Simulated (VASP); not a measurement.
# SrMn2As2: structure and properties in VASP, part 2 of 5

How well does r2SCAN reproduce what experiment finds for SrMn2As2? The cell is relaxed first, and properties follow on it. Left out of this account: 4 further runs (self-consistent run: a volume scan without its fit). The start is a computed cell from the Materials Project.

VASP 6.6.1; r2SCAN, spin-polarised from a ferromagnetic start; plane waves and PAW (Sr_sv, Mn_pv, As).

Still holding for the runs below: The magnetic state follows from one typed start and may not be the lowest. Experiment finds antiferromagnetic order in this phase (below 118 K, arxiv:1605.02004), so this ferromagnetic run describes another state. The k-mesh is coarse for a metal.

So far: The starting structure; Relaxing cell and atoms (r2SCAN).

### Step 2. Relaxing cell and atoms (r2SCAN) (continued)

The steps of the relaxation:

```
step  energy less that of the first step (eV)  largest force (eV/Å)  pressure (GPa)  volume (Å³)
   1                                   0.0000                1.3865            8.75       105.79
   2                                  -0.4815                0.2030           -1.50       124.49
   3                                  -0.4935                0.2860           -0.31       121.63
   4                                  -0.5550                0.2544           -0.48       122.01
   5                                  -0.5814                0.2777           -0.63       122.35
   6                                  -0.5819                0.2829           -0.64       122.39
   7                                  -0.5966                0.1277            0.06       120.40
   8                                  -0.5978                0.1001            0.26       119.80
   9                                  -0.5979                0.0920            0.33       119.61
  10                                  -0.5992                0.0472           -0.10       120.42
  11                                  -0.5993                0.0399           -0.04       120.30
  12                                  -0.5993                0.0417           -0.06       120.35
  13                                  -0.5997                0.0286           -0.03       120.28
  14                                  -0.5999                0.0193            0.00       120.23
  15                                  -0.6001                0.0017            0.07       120.14
  16                                  -0.6001                0.0034            0.07       120.15
  17                                  -0.6001                0.0114            0.03       120.19
  18                                  -0.6001                0.0050            0.05       120.16
  19                                  -0.6001                0.0043            0.05       120.16
  20                                  -0.6001                0.0005           -0.04       120.39
```

| conventional cell, symmetrised | before | after | change |
| --- | --- | --- | --- |
| a (Å) | 4.076 | 4.346 | +6.6 % |
| b (Å) | 4.076 | 4.346 | +6.6 % |
| c (Å) | 7.351 | 7.360 | +0.1 % |
| volume (Å³/atom) | 21.16 | 24.08 | +13.8 % |

The atoms that moved most (Å, as changes of fractional coordinates times the final cell):

```csv
atom,dx,dy,dz,length
Mn2,0.000,0.000,-0.112,0.112
Mn3,0.000,0.000,0.112,0.112
As4,0.000,0.000,0.111,0.111
As5,0.000,0.000,-0.111,0.111
```

The relaxed structure:

```cif
data_structure
_symmetry_space_group_name_H-M 'P 1'
_symmetry_Int_Tables_number 1
_cell_length_a 4.3459
_cell_length_b 4.3459
_cell_length_c 7.3604
_cell_angle_alpha 90.000
_cell_angle_beta 90.000
_cell_angle_gamma 120.000
_cell_volume 120.39
loop_
_atom_site_label
_atom_site_type_symbol
_atom_site_fract_x
_atom_site_fract_y
_atom_site_fract_z
_atom_site_occupancy
Sr1 Sr 0.00000 0.00000 0.00000 1
Mn2 Mn 0.66667 0.33333 0.37244 1
Mn3 Mn 0.33333 0.66667 0.62756 1
As4 As 0.66667 0.33333 0.73300 1
As5 As 0.33333 0.66667 0.26700 1
```

This step gave:

| Quantity | Value |
| --- | --- |
| electrons | 46 |
| bands | 31 |
| irreducible k-points | 35 |
| symmetry operations | 12 |
| free energy (TOTEN) | -78.1805 eV |
| energy at zero smearing | -78.1804 eV |
| Fermi energy | 4.478 eV |
| pressure | -0.03748 GPa |
| moment of the cell, from the last line of the log | 9.853 μB |
| metallic | yes |
| SCF cycles over all ionic steps | 212 |

Spin moment in the PAW sphere by atom:

| atom | spin moment in the PAW sphere (μB) |
| --- | --- |
| Sr1 | 0.05 |
| Mn2 | 4.38 |
| Mn3 | 4.38 |
| As4 | 0.02 |
| As5 | 0.02 |

It ends with a largest force of 0.001 eV/Å and a pressure of -0.04 GPa.

### Step 3. Second relaxation

A relaxation keeps the plane waves of the cell it began with, so it is repeated from the new cell, on a basis made for it. The mesh changes with the cell too.

Contents of INCAR:

```
SYSTEM = SrMn2As2
PREC = Accurate
ENCUT = 400
EDIFF = 1E-06
NELM = 100
ISMEAR = 1
SIGMA = 0.2
LREAL = .FALSE.
ALGO = Normal
METAGGA = R2SCAN
LASPH = .TRUE.
NBANDS = 31
ISPIN = 2
MAGMOM = 0 4 4 0 0
LMAXMIX = 4
LORBIT = 11
LWAVE = .FALSE.
LCHARG = .FALSE.
KPAR = 4
IBRION = 2
NSW = 60
ISIF = 3
EDIFFG = -0.01
```

Contents of POSCAR:

```
SrMn2As2
1.0
    4.3459238143      0.0000000000      0.0000000000
   -2.1729619072      3.7636804261      0.0000000000
    0.0000000000      0.0000000000      7.3603899605
Sr Mn As
1 2 2
Direct
    0.0000000000      0.0000000000      0.0000000000
    0.6666666700      0.3333333300      0.3724438206
    0.3333333300      0.6666666700      0.6275561794
    0.6666666700      0.3333333300      0.7329967095
    0.3333333300      0.6666666700      0.2670032905
```

Contents of KPOINTS:

```
Automatic mesh
0
Gamma
7 7 4
0 0 0
```

PAW data sets: Sr_sv, Mn_pv and As (PBE family, release 64).

Started as:

```sh
$ mpirun -np 4 vasp_std
```

Output:

```text
[banner, memory and clock lines left out]
running    4 mpi-ranks, on    1 nodes
 distrk:  each k-point on    1 cores,    4 groups
 distr:  one band on    1 cores,    1 groups

 POSCAR found type information on POSCAR SrMnAs
 POSCAR found :  3 types and       5 ions
 [... a notice as in an earlier step ...]

 LDA part: xc-table for (None), standard interpolation
 POSCAR, INCAR and KPOINTS ok, starting setup
 FFT: planning ... GRIDC
 FFT: planning ... GRID_SOFT
 FFT: planning ... GRID
 WAVECAR not read
 entering main loop
       N       E                     dE             d eps       ncg     rms          rms(c)
DAV:   1     0.323942801316E+03    0.32394E+03   -0.22133E+04  4000   0.126E+03
DAV:   2    -0.624071858822E+02   -0.38635E+03   -0.37221E+03  3652   0.369E+02
DAV:   3    -0.891597272491E+02   -0.26753E+02   -0.26344E+02  4576   0.971E+01
DAV:   4    -0.903353451070E+02   -0.11756E+01   -0.11663E+01  5847   0.161E+01
DAV:   5    -0.903524156220E+02   -0.17071E-01   -0.17064E-01  4524   0.181E+00    0.225E+01
DAV:   6    -0.795612983998E+02    0.10791E+02   -0.69794E+01  4969   0.633E+01    0.238E+01
DAV:   7    -0.777041710756E+02    0.18571E+01   -0.15765E+01  4333   0.346E+01    0.120E+01
DAV:   8    -0.781442088840E+02   -0.44004E+00   -0.15532E+00  4278   0.775E+00    0.732E+00
DAV:   9    -0.780471644314E+02    0.97044E-01   -0.11761E+00  4435   0.585E+00    0.412E+00
DAV:  10    -0.782054859753E+02   -0.15832E+00   -0.37990E-01  4095   0.405E+00    0.136E+00
DAV:  11    -0.782075623116E+02   -0.20763E-02   -0.20256E-02  4443   0.107E+00    0.731E-01
DAV:  12    -0.782082141263E+02   -0.65181E-03   -0.34757E-03  4882   0.408E-01    0.310E-01
DAV:  13    -0.782083632275E+02   -0.14910E-03   -0.22800E-03  4447   0.276E-01    0.132E-01
DAV:  14    -0.782087152584E+02   -0.35203E-03   -0.27092E-04  4307   0.104E-01    0.553E-02
DAV:  15    -0.782087343334E+02   -0.19075E-04   -0.26020E-05  4682   0.439E-02    0.198E-02
DAV:  16    -0.782087479522E+02   -0.13619E-04   -0.60898E-06  3775   0.170E-02    0.772E-03
DAV:  17    -0.782087439476E+02    0.40046E-05   -0.10134E-06  2895   0.634E-03    0.303E-03
DAV:  18    -0.782087458326E+02   -0.18850E-05   -0.28021E-07  2310   0.395E-03    0.125E-03
DAV:  19    -0.782087438573E+02    0.19753E-05   -0.63032E-08  2205   0.187E-03    0.654E-04
DAV:  20    -0.782087440711E+02   -0.21373E-06   -0.16827E-08  2128   0.764E-04
   1 F= -.78208744E+02 E0= -.78208888E+02  d E =-.782087E+02  mag=     9.8582
 curvature:   0.00 expect dE= 0.000E+00 dE for cont linesearch  0.000E+00
 trial: gam= 0.00000 g(F)=  0.269E-06 g(S)=  0.153E-03 ort = 0.000E+00 (trialstep = 0.100E+01)
 search vector abs. value=  0.153E-03
 bond charge predicted
       N       E                     dE             d eps       ncg     rms          rms(c)
DAV:   1    -0.782111415929E+02   -0.23977E-02   -0.44128E-02  3777   0.219E+00    0.493E-01
DAV:   2    -0.782086384960E+02    0.25031E-02   -0.10454E-02  4112   0.118E+00    0.433E-01
DAV:   3    -0.782089813663E+02   -0.34287E-03   -0.48485E-04  4017   0.164E-01    0.874E-02
DAV:   4    -0.782089138474E+02    0.67519E-04   -0.22413E-04  5251   0.975E-02    0.515E-02
DAV:   5    -0.782088981023E+02    0.15745E-04   -0.11732E-04  5079   0.593E-02    0.317E-02
DAV:   6    -0.782088845757E+02    0.13527E-04   -0.12198E-05  5062   0.155E-02    0.190E-02
DAV:   7    -0.782088760800E+02    0.84957E-05   -0.30055E-06  4311   0.121E-02    0.657E-03
DAV:   8    -0.782088723417E+02    0.37383E-05   -0.66365E-07  2256   0.588E-03    0.259E-03
DAV:   9    -0.782088722305E+02    0.11121E-06   -0.19647E-07  2016   0.233E-03
   2 F= -.78208872E+02 E0= -.78209012E+02  d E =-.128159E-03  mag=     9.8532
 trial-energy change:   -0.000128  1 .order   -0.000068   -0.000153    0.000017
 step:   0.9673(harm=  0.9002)  dis= 0.00008  next Energy=   -78.208873 (dE=-0.128E-03)
 reached required accuracy - stopping structural energy minimisation
```

Wall time 4.9 min (4 MPI ranks of AMD EPYC 7R43, shared host); peak memory 1.1 GiB; 19 min of CPU time.

OUTCAR, selected parts (step 3):

```text
  LATTYP: Found a hexagonal cell.
 ALAT       =     4.3459238143
 C/A-ratio  =     1.6936306928

The static configuration has the point symmetry D_3d.

 Found     28 irreducible k-points:

   k-points           NKPTS =     28   k-points in BZ     NKDIM =     28   number of bands    NBANDS=     31

   ENCUT  =  400.0 eV  29.40 Ry    5.42 a.u.   7.09  7.09 12.00*2*pi/ulx,y,z

   NELECT =      46.0000    total number of electrons

 E-fermi :   4.4886

 spin component 1
 k-point     1 :       0.0000    0.0000    0.0000
  band No.  band energies     occupation
    ...
     21       0.6622      1.00000
     22       0.7535      1.00000
     23       0.7536      1.00000
     24       3.6450      1.00000
     25       3.6450      1.00000
     26       4.7008     -0.03036
     27       4.9031     -0.00628
     28       4.9031     -0.00628
     29       5.3987     -0.00000
     30       6.0895     -0.00000
    ...

 k-point     2 :       0.1429    0.0000    0.0000
  band No.  band energies     occupation
    ...
     23       0.8428      1.00000
     24       2.7566      1.00000
     25       3.4201      1.00000
     26       3.5379      1.00000
     27       4.4024      0.82982
     28       4.4944      0.47569
     29       6.2088     -0.00000
     30       6.6419     -0.00000
     31       7.3704     -0.00000

 k-point     3 :       0.2857    0.0000    0.0000
  band No.  band energies     occupation
    ...
     24       1.5816      1.00000
     25       2.2794      1.00000
     26       2.8736      1.00000
     27       3.5731      1.00000
     28       3.8971      1.00012
     29       6.2902     -0.00000
     30       6.9436     -0.00000
     31       8.4158     -0.00000

 k-point     4 :       0.4286    0.0000    0.0000
  band No.  band energies     occupation
    ...
     24       1.5747      1.00000
     25       1.6749      1.00000
     26       2.3647      1.00000
     27       2.7364      1.00000
     28       3.5666      1.00000
     29       6.0097     -0.00000
     30       7.4797     -0.00000
     31       8.2171     -0.00000

  Total        0.0041158      0.0041158      0.0277726     -0.0000000      0.0000000      0.0000000
  in kB        0.0548832      0.0548832      0.3703410     -0.0000000      0.0000000      0.0000000
  external PRESSURE =       0.1600358 kB  Pullay stress =       0.0000000 kB

  energy-cutoff  :      400.00
  volume of cell :      120.15
      direct lattice vectors                 reciprocal lattice vectors
     4.342369835  0.000000000  0.000000000     0.230288998  0.132957415 -0.000000000
    -2.171184917  3.760602590 -0.000000000    -0.000000000  0.265914830  0.000000000
     0.000000000  0.000000000  7.357676908    -0.000000000  0.000000000  0.135912464

 POSITION                                       TOTAL-FORCE (eV/Angst)
 -----------------------------------------------------------------------------------
      0.00000      0.00000      0.00000         0.000000      0.000000      0.000000
      2.17118      1.25353      2.74024         0.000000      0.000000      0.000794
     -0.00000      2.50707      4.61743        -0.000000     -0.000000     -0.000794
      2.17118      1.25353      5.39317         0.000000     -0.000000      0.003188
     -0.00000      2.50707      1.96450        -0.000000      0.000000     -0.003188
 -----------------------------------------------------------------------------------
    total drift:                                0.000000      0.000000     -0.000000

  FREE ENERGIE OF THE ION-ELECTRON SYSTEM (eV)
  ---------------------------------------------------
  free  energy   TOTEN  =       -78.2088722305 eV

  energy  without entropy=      -78.2092907932  energy(sigma->0) =      -78.20901175

 total charge
# of ion       s       p       d       tot
------------------------------------------
    1        2.010   5.861   0.207   8.078
    2        0.288   6.209   4.854  11.351
    3        0.288   6.209   4.854  11.351
    4        1.193   1.682   0.019   2.894
    5        1.193   1.682   0.019   2.894
--------------------------------------------------
tot          4.970  21.643   9.954  36.567

 magnetization (x)
# of ion       s       p       d       tot
------------------------------------------
    1        0.003   0.006   0.042   0.050
    2        0.050   0.061   4.267   4.378
    3        0.050   0.061   4.267   4.378
    4        0.009   0.004   0.011   0.024
    5        0.009   0.004   0.011   0.024
--------------------------------------------------
tot          0.122   0.135   8.597   8.854

[... 3 parts as in an earlier step ...]

[... 11 further parts left out ...]
```

Little changed from the start: no atom moved by 0.005 Å and no cell edge by 0.1 %.

Numbers from this step:

```
irreducible k-points            : 28
free energy (TOTEN)             : -78.2089 eV
energy at zero smearing         : -78.2090 eV
Fermi energy                    : 4.489 eV
pressure                        : 0.01600 GPa
SCF cycles over all ionic steps : 29
```

It ends with a largest force of 0.003 eV/Å and a pressure of 0.02 GPa.

(Part 2 of 5 ends here.)

[Lines on the potential files, build, host, timing and source positions are cut from VASP's logs without a mark.]

[Logs are printed without paths, hosts, clocks, repeated set-up lines and the standing remarks that a program may print on its own settings, such as how far it seeks lower states.]

[Hosts, paths, dates, database ids (printed as entryN), source tags and the programs' standing remarks are cut or masked in the printed files.]

[A measured line is paired with the nearest computed mode of its activity, which favours agreement.]

[In band tables of VASP the shares of atoms and orbitals are scaled to a sum of 1 inside the atoms' spheres.]
